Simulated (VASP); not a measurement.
# YSe (Immm) in VASP: notebook

YSe is run at these levels: PBEsol; tasks: single point.

Program: VASP 6.6.1. These are calculated values, not measurements. Logs are shortened: lines on timing, memory, paths and dates and some standing lists are left out, and cuts for length are marked.

### Step 1. The cell of the first run

The structure is orthorhombic, space group Immm (No. 71). The conventional cell has a = 4.020 Å, b = 4.112 Å, c = 5.750 Å, α = 90.00°, β = 90.00°, γ = 90.00°. Within 3.8 Å of Y (site symmetry mmm) lie 6 Se at 2.88 Å. Within 3.8 Å of Se (site symmetry mmm) lie 6 Y at 2.88 Å.

### Step 2. Single point, PBEsol (strain +0.0225 x Voigt [0, 0, 0, 1, 0, 0])

File INCAR:

```
  PREC = Accurate
  ENCUT = 500
  EDIFF = 1E-6
  ISMEAR = 0
  SIGMA = 0.15
  LREAL = F
  LASPH = T
  NELM = 120
  ALGO = Normal
  ISIF = 2
  LWAVE = F
  LCHARG = F
  GGA = PS
  NBANDS = 16
  GGA_COMPAT = F
```

File KPOINTS:

```
regular mesh
0
Gamma
  14 14 14
```

File POSCAR:

```
YSe
1.0
    0.0000000000      2.9073437500      2.9073437500
    2.8750000000      0.0323437500      2.8750000000
    2.8750000000      2.8750000000      0.0323437500
Y Se
1 1
Direct
    0.0000000000      0.0000000000      0.0000000000
    0.5000000000      0.5000000000      0.5000000000
```

Potentials or basis: VASP PAW PBE potentials, release 64 (Y_sv, Se).

Command:

```console
cat potpaw_PBE.64/Y_sv/POTCAR potpaw_PBE.64/Se/POTCAR > POTCAR
mpirun -np 1 vasp_std > vasp.out
```

OUTCAR:

```text
PREC = Accurate
   ENCUT = 500
   EDIFF = 1E-6
   ISMEAR = 0
   LREAL = F
   LASPH = T
   NELM = 120
   ISIF = 2
   GGA = PS

 ion  position               nearest neighbor table
   1  0.000  0.000  0.000-   2 2.88   2 2.88   2 2.88   2 2.88   2 2.88   2 2.88
   2  0.500  0.500  0.500-   1 2.88   1 2.88   1 2.88   1 2.88   1 2.88   1 2.88

  LATTYP: Found a body centered orthorhombic cell.
 ALAT       =     4.0201230219
 B/A-ratio  =     1.0227560051
 C/A-ratio  =     1.4303044879

  Lattice vectors:

 A1 = (  -2.8750000000,   2.8750000000,   0.0323437500)
 A2 = (  -2.8750000000,  -2.8750000000,  -0.0323437500)
 A3 = (   2.8750000000,   0.0323437500,   2.8750000000)

Analysis of symmetry for initial positions (statically):
=====================================================================
 Subroutine PRICEL returns:
 Original cell was already a primitive cell.

 Routine SETGRP: Setting up the symmetry group for a
 body centered orthorhombic supercell.

 Subroutine GETGRP returns: Found  8 space group operations
 (whereof  8 operations were pure point group operations)
 out of a pool of  8 trial point group operations.

The static configuration has the point symmetry D_2h.

Analysis of symmetry for dynamics (positions and initial velocities):
=====================================================================
 Subroutine PRICEL returns:
 Original cell was already a primitive cell.

 Routine SETGRP: Setting up the symmetry group for a
 body centered orthorhombic supercell.

 Subroutine GETGRP returns: Found  8 space group operations
 (whereof  8 operations were pure point group operations)
 out of a pool of  8 trial point group operations.

The dynamic configuration has the point symmetry D_2h.

 Subroutine INISYM returns: Found  8 space group operations
 (whereof  8 operations are pure point group operations),
 and found     1 'primitive' translations

----------------------------------------------------------------------------------------

                                     Primitive cell

  volume of cell :      47.5213

  direct lattice vectors                    reciprocal lattice vectors
     0.000000000  2.907343750  2.907343750    -0.173913043  0.171978288  0.171978288
     2.875000000  0.032343750  2.875000000     0.173913043 -0.175891827  0.175891827
     2.875000000  2.875000000  0.032343750     0.173913043  0.175891827 -0.175891827

  length of vectors
     4.111604962  4.065992636  4.065992636     0.298996337  0.303515430  0.303515430

  position of ions in fractional coordinates (direct lattice)
     0.000000000  0.000000000  0.000000000
     0.500000000  0.500000000  0.500000000

  ion indices of the primitive-cell ions
   primitive index   ion index
                 1           1
                 2           2

----------------------------------------------------------------------------------------

 KPOINTS: regular mesh

Automatic generation of k-mesh.
 Grid dimensions read from file:
 generate k-points for:   14   14   14

 Generating k-lattice:

  Cartesian coordinates                     Fractional coordinates (reciprocal lattice)
    -0.012422360  0.012284163  0.012284163     0.071428571  0.000000000 -0.000000000
     0.012422360 -0.012563702  0.012563702     0.000000000  0.071428571 -0.000000000
     0.012422360  0.012563702 -0.012563702     0.000000000  0.000000000  0.071428571

  Length of vectors
     0.021356881  0.021679674  0.021679674

  Shift w.r.t. Gamma in fractional coordinates (k-lattice)
     0.000000000  0.000000000  0.000000000

 Subroutine IBZKPT returns following result:
 ===========================================

 Found    428 irreducible k-points:

 Following reciprocal coordinates:
            Coordinates               Weight
  0.000000  0.000000  0.000000      1.000000
  0.071429  0.000000  0.000000      4.000000
  0.142857  0.000000 -0.000000      4.000000
  0.214286  0.000000  0.000000      4.000000
  0.285714  0.000000  0.000000      4.000000
  0.357143  0.000000 -0.000000      4.000000
[... 16 lines left out ...]
  0.000000  0.142857  0.000000      4.000000
  0.071429  0.142857  0.000000      8.000000
 [... further k-points ...]
   k-points           NKPTS =    428   k-points in BZ     NKDIM =    428   number of bands    NBANDS=     16
   number of dos      NEDOS =    301   number of ions     NIONS =      2
   total plane-waves  NPLWV =  27000
   dimension x,y,z NGX =    30 NGY =   30 NGZ =   30
   dimension x,y,z NGXF=    60 NGYF=   60 NGZF=   60
   ions per type =               1   1
   NGX,Y,Z   is equivalent  to a cutoff of  12.13, 12.27, 12.27 a.u.
   NGXF,Y,Z  is equivalent  to a cutoff of  24.26, 24.53, 24.53 a.u.
 SYSTEM =  unknown system
   PREC   = accura    normal or accurate (medium, high low for compatibility)
   ISTART =      0    job   : 0-new  1-cont  2-samecut
   ICHARG =      2    charge: 1-file 2-atom 10-const
   ISPIN  =      1    spin polarized calculation?
   LNONCOLLINEAR =      F non collinear calculations
   LSORBIT =      F    spin-orbit coupling
   LASPH  =      T    aspherical Exc in radial PAW
   ENCUT  =  500.0 eV  36.75 Ry    6.06 a.u.   7.50  7.41  7.41*2*pi/ulx,y,z
   NELM   =    120;   NELMIN=  2; NELMDL= -5     # of ELM steps
   EDIFF  = 0.1E-05   stopping-criterion for ELM
   LREAL  =      F    real-space projection
   EDIFFG = 0.1E-04   stopping-criterion for IOM
   NSW    =      0    number of steps for IOM
   IBRION =     -1    ionic relax: 0-MD 1-quasi-New 2-CG
   NFREE  =      0    steps in history (QN), initial steepest desc. (CG)
   ISIF   =      2    stress and relaxation
   ISYM   =      2    0-nonsym 1-usesym 2-fastsym
   POTIM  = 0.5000    time-step for ionic-motion
   TEBEG  =    0.0;   TEEND  =   0.0 temperature during run
   PSTRESS=    0.0 pullay stress
   NELECT =      17.0000    total number of electrons
   NUPDOWN=      -1.0000    fix difference up-down
   EMIN   =  10.00;   EMAX   =-10.00  energy-range for DOS
   EFERMI =   0.00;   METHOD = LEGACY
   ISMEAR =     0;   SIGMA  =   0.15  broadening in eV -4-tet -1-fermi 0-gaus
   EFERMI_NEDOS =   21; number of points for ismear=-14 and -15
   IALGO  =     38    algorithm
   IMIX   =      4    mixing-type and parameters
     AMIX     =   0.40;   BMIX     =  1.00
     AMIX_MAG =   1.60;   BMIX_MAG =  1.00
  volume/ion in A,a.u.               =      23.76       160.34
  Fermi-wavevector in a.u.,A,eV,Ry     =   1.162148  2.196142 18.375880  1.350589
  Thomas-Fermi vector in A             =   2.298713
   LORBIT       =      0    0 simple, 1 ext, 2 COOP (PROOUT), +10 PAW based schemes
   GGA     = PS    functional components
   LHFCALC =     F    Hartree Fock is set to
   AEXX    =    0.0000 exact exchange contribution
   IVDW    =     0    specifies the selected vdW correction
   LEPSILON=     F    determine dielectric tensor
   LRPA    =     F    only Hartree local field effects (RPA)
 non-spin polarized calculation
 Gauss-broadening in eV      SIGMA  =   0.15
  energy-cutoff  :      500.00
  volume of cell :       47.52
 maximum number of plane-waves:      1243
 NGX is ok and might be reduce to    30
   NGX = 15   NGY = 15   NGZ = 15

 number of electron      17.0000000 magnetization

 Free energy of the ion-electron system (eV)
  ---------------------------------------------------
  ext. energy  EPLUGINS =         0.00000000
  ---------------------------------------------------
  free energy    TOTEN  =       -14.37856270 eV

  energy without entropy =      -14.36597159  energy(sigma->0) =      -14.37226715

 E-fermi :   5.8229     XC(G=0): -10.3207

 val. band max:        5.8191263634   @ k =  -0.2143   0.2857   0.1429
 cond. band min:       5.8260476112   @ k =  -0.2143   0.1429   0.0714
 fundamental gap:      0.0069212478
 Fermi energy:         5.8229095647

 k-point     1 :       0.0000    0.0000    0.0000
  band No.  band energies     occupation
      1     -37.7449      2.00000
      2     -17.7372      2.00000
      3     -17.7308      2.00000
      4     -17.7235      2.00000
      5      -9.2960      2.00000
      6       2.7813      2.00000
[... 8 lines left out ...]
     15      11.9515      0.00000
     16      17.7471      0.00000

 k-point     2 :       0.0714    0.0000    0.0000
  band No.  band energies     occupation
      1     -37.7441      2.00000
      2     -17.7499      2.00000
      3     -17.7332      2.00000
      4     -17.7244      2.00000
      5      -9.2496      2.00000
      6       2.4347      2.00000
[... 8 lines left out ...]
     15      12.1518      0.00000
     16      16.9242      0.00000

 k-point     3 :       0.1429    0.0000   -0.0000
  band No.  band energies     occupation
      1     -37.7421      2.00000
      2     -17.7893      2.00000
      3     -17.7356      2.00000
      4     -17.7270      2.00000
      5      -9.1176      2.00000
      6       1.6702      2.00000
[... 8 lines left out ...]
     15      12.6677      0.00000
     16      15.7369      0.00000

 k-point     4 :       0.2143    0.0000    0.0000
  band No.  band energies     occupation
      1     -37.7391      2.00000
      2     -17.8457      2.00000
      3     -17.7385      2.00000
      4     -17.7307      2.00000
      5      -8.9207      2.00000
      6       0.8437      2.00000
[... 8 lines left out ...]
     15      13.0612      0.00000
     16      15.0829      0.00000

 k-point     5 :       0.2857    0.0000    0.0000
  band No.  band energies     occupation
      1     -37.7357      2.00000
      2     -17.9068      2.00000
      3     -17.7417      2.00000
      4     -17.7348      2.00000
      5      -8.6919      2.00000
      6       0.0977      2.00000
[... 8 lines left out ...]
     15      12.8872      0.00000
     16      14.0051      0.00000

 k-point     6 :       0.3571    0.0000   -0.0000
  band No.  band energies     occupation
      1     -37.7327      2.00000
      2     -17.9606      2.00000
      3     -17.7446      2.00000
      4     -17.7384      2.00000
      5      -8.4742      2.00000
      6      -0.4942      2.00000
[... 8 lines left out ...]
     15      12.9061      0.00000
     16      13.0699      0.00000

 k-point     7 :       0.4286    0.0000    0.0000
  band No.  band energies     occupation
      1     -37.7306      2.00000
      2     -17.9972      2.00000
      3     -17.7466      2.00000
      4     -17.7410      2.00000
      5      -8.3155      2.00000
      6      -0.8772      2.00000
[... 8 lines left out ...]
     15      12.0519      0.00000
     16      12.1619      0.00000

 k-point     8 :       0.5000    0.0000   -0.0000
  band No.  band energies     occupation
      1     -37.7299      2.00000
      2     -18.0101      2.00000
      3     -17.7473      2.00000
      4     -17.7419      2.00000
      5      -8.2570      2.00000
      6      -1.0104      2.00000
[... 8 lines left out ...]
     15      11.5210      0.00000
     16      11.5901      0.00000

 k-point     9 :       0.0000    0.0714   -0.0000
  band No.  band energies     occupation
      1     -37.7441      2.00000
      2     -17.7416      2.00000
      3     -17.7380      2.00000
      4     -17.7286      2.00000
      5      -9.2485      2.00000
      6       2.5113      2.00000
[... 8 lines left out ...]
     15      12.1728      0.00000
     16      17.0560      0.00000
[... 172 lines left out ...]
 k-point    19 :      -0.2857    0.0714   -0.0000
  band No.  band energies     occupation
      1     -37.7341      2.00000
      2     -17.9242      2.00000
      3     -17.7516      2.00000
      4     -17.7373      2.00000
      5      -8.6061      2.00000
      6      -0.1286      2.00000
[... 8 lines left out ...]
     15      12.9795      0.00000
     16      13.4778      0.00000

 k-point    20 :      -0.2143    0.0714   -0.0000
  band No.  band energies     occupation
      1     -37.7373      2.00000
      2     -17.8671      2.00000
      3     -17.7478      2.00000
      4     -17.7332      2.00000
      5      -8.8236      2.00000
      6       0.5106      2.00000
[... 8 lines left out ...]
     15      13.1177      0.00000
     16      14.1862      0.00000

 k-point    21 :      -0.1429    0.0714   -0.0000
  band No.  band energies     occupation
      1     -37.7405      2.00000
      2     -17.8105      2.00000
      3     -17.7434      2.00000
      4     -17.7301      2.00000
      5      -9.0249      2.00000
      6       1.2409      2.00000
[... 8 lines left out ...]
     15      13.0117      0.00000
     16      14.9228      0.00000

 k-point    22 :      -0.0714    0.0714   -0.0000
  band No.  band energies     occupation
      1     -37.7429      2.00000
      2     -17.7658      2.00000
      3     -17.7396      2.00000
      4     -17.7283      2.00000
      5      -9.1747      2.00000
      6       1.9686      2.00000
[... 8 lines left out ...]
     15      12.4865      0.00000
     16      16.1076      0.00000

 k-point    23 :       0.0000    0.1429    0.0000
  band No.  band energies     occupation
      1     -37.7418      2.00000
      2     -17.7820      2.00000
      3     -17.7404      2.00000
      4     -17.7323      2.00000
      5      -9.1135      2.00000
      6       1.7402      2.00000
[... 8 lines left out ...]
     15      12.7407      0.00000
     16      15.8905      0.00000

 k-point    24 :       0.0714    0.1429    0.0000
  band No.  band energies     occupation
      1     -37.7420      2.00000
      2     -17.7712      2.00000
      3     -17.7413      2.00000
      4     -17.7370      2.00000
      5      -9.1327      2.00000
      6       1.6747      2.00000
[... 8 lines left out ...]
     15      12.6966      0.00000
     16      15.9992      0.00000

 [... further k-points ...]

------------------------ aborting loop because EDIFF is reached ----------------------------------------

  FORCE on cell =-STRESS in cart. coord.  units (eV):
  Direction    XX          YY          ZZ          XY          YZ          ZX
  --------------------------------------------------------------------------------------
  -------------------------------------------------------------------------------------
  Total       -0.7315943     -0.7289174     -0.7289174      0.0000000     -0.0882407      0.0000000
  in kB      -24.6656348    -24.5753835    -24.5753835      0.0000000     -2.9750258      0.0000000
  external PRESSURE =     -24.6054673 kB  Pullay stress =       0.0000000 kB

 VOLUME and BASIS-vectors are now :
 -----------------------------------------------------------------------------
  energy-cutoff  :      500.00
  volume of cell :       47.52
      direct lattice vectors                 reciprocal lattice vectors
     0.000000000  2.907343750  2.907343750    -0.173913043  0.171978288  0.171978288
     2.875000000  0.032343750  2.875000000     0.173913043 -0.175891827  0.175891827
     2.875000000  2.875000000  0.032343750     0.173913043  0.175891827 -0.175891827

 POSITION                                       TOTAL-FORCE (eV/Angst)
 -----------------------------------------------------------------------------------
      0.00000      0.00000      0.00000         0.000000     -0.000000     -0.000000
      2.87500      2.90734      2.90734        -0.000000      0.000000      0.000000
 -----------------------------------------------------------------------------------
    total drift:                               -0.000000      0.000000      0.000000

  FREE ENERGIE OF THE ION-ELECTRON SYSTEM (eV)
  ---------------------------------------------------
  free  energy   TOTEN  =       -14.3785626969 eV

  energy  without entropy=      -14.3659715937  energy(sigma->0) =      -14.37226715
```

Run time: 7.9 min. Hardware: 1 thread of Oxide Virtual Turin-like, shared host; peak memory 0.44 GiB.

What came out:

| Item | Value |
| --- | --- |
| Free energy | -14.3786 eV |
| Pressure | -2.5 GPa |
| Band gap on the k mesh | zero (an odd number of electrons rules out a gap without spin polarisation) |

Levels at points of the mesh, in eV from the Fermi level:
| k point | band 6 | band 7 | band 8 | band 9 | band 10 | band 11 |
| --- | --- | --- | --- | --- | --- | --- |
| (0.00, 0.00, 0.00) | -3.04 | -2.99 | -2.92 | -0.31 | -0.22 | -0.10 |
| (0.50, 0.00, 0.00) | -6.83 | -4.83 | -4.73 | 1.70 | 2.11 | 2.31 |
| (0.00, 0.50, 0.00) | -6.82 | -4.92 | -4.83 | 1.64 | 2.23 | 2.26 |
| (0.50, 0.50, 0.00) | -5.43 | -3.85 | -3.85 | -2.13 | 1.65 | 2.35 |
| (0.00, 0.50, 0.50) | -5.43 | -3.94 | -3.77 | -2.13 | 1.66 | 2.38 |

Caveat: the cell differs from its parent crystal (strain +0.0225 x Voigt [0, 0, 0, 1, 0, 0]); the PAW data sets were made with another functional, which shifts forces and pressure a little; an odd number of electrons without spin polarisation forces a metal; a magnetic or distorted state may lie lower.

### Step 3. Single point, PBEsol (strain +0.0075 x Voigt [0, 0, 0, 1, 0, 0])

File INCAR:

```
  ALGO = Normal
  EDIFF = 1E-6
  ENCUT = 500
  GGA = PS
  GGA_COMPAT = F
  ISIF = 2
  ISMEAR = 0
  LASPH = T
  LCHARG = T
  LELF = T
  LREAL = F
  LVHAR = T
  LWAVE = F
  NBANDS = 16
  NELM = 120
  PREC = Accurate
  SIGMA = 0.15
```

File KPOINTS:

```
k-points
0
Gamma
  14 14 14
```

File POSCAR:

```
YSe
1.0
    0.0000000000      2.8857812500      2.8857812500
    2.8750000000      0.0107812500      2.8750000000
    2.8750000000      2.8750000000      0.0107812500
Y Se
1 1
Direct
    0.0000000000      0.0000000000      0.0000000000
    0.5000000000      0.5000000000      0.5000000000
```

Potentials or basis: VASP PAW PBE potentials, release 64 (Y_sv, Se).

Command:

```console
cat potpaw_PBE.64/Y_sv/POTCAR potpaw_PBE.64/Se/POTCAR > POTCAR
mpirun -np 1 vasp_std > vasp.out
```

It took 8.6 min on 1 thread of Oxide Virtual Turin-like, shared host; peak memory 0.44 GiB.

It converged, with:

| Item | Value |
| --- | --- |
| Free energy | -14.3794 eV |
| Pressure | -2.5 GPa |
| Band gap on the k mesh | zero (an odd number of electrons rules out a gap without spin polarisation) |

Stress tensor (GPa, compression positive):
```
-2.47  0.00  0.00
 0.00 -2.47 -0.10
 0.00 -0.10 -2.47
```

Levels at points of the mesh, in eV from the Fermi level:
```
           k point  band 6  band 7  band 8  band 9  band 10  band 11  band 12  band 13
(0.00, 0.00, 0.00)   -3.01   -2.99   -2.97   -0.24    -0.21    -0.17     0.56     0.56
(0.50, 0.00, 0.00)   -6.83   -4.83   -4.80    1.68     2.22     2.28     2.34     5.53
(0.00, 0.50, 0.00)   -6.82   -4.86   -4.83    1.66     2.26     2.28     2.37     5.50
(0.50, 0.50, 0.00)   -5.43   -3.85   -3.85   -2.14     1.65     2.37     3.15     3.15
(0.00, 0.50, 0.50)   -5.43   -3.88   -3.83   -2.14     1.65     2.37     3.15     3.15
```

Caveat: the cell differs from its parent crystal (strain +0.0075 x Voigt [0, 0, 0, 1, 0, 0]); the PAW data sets were made with another functional, which shifts forces and pressure a little; an odd number of electrons without spin polarisation forces a metal; a magnetic or distorted state may lie lower.
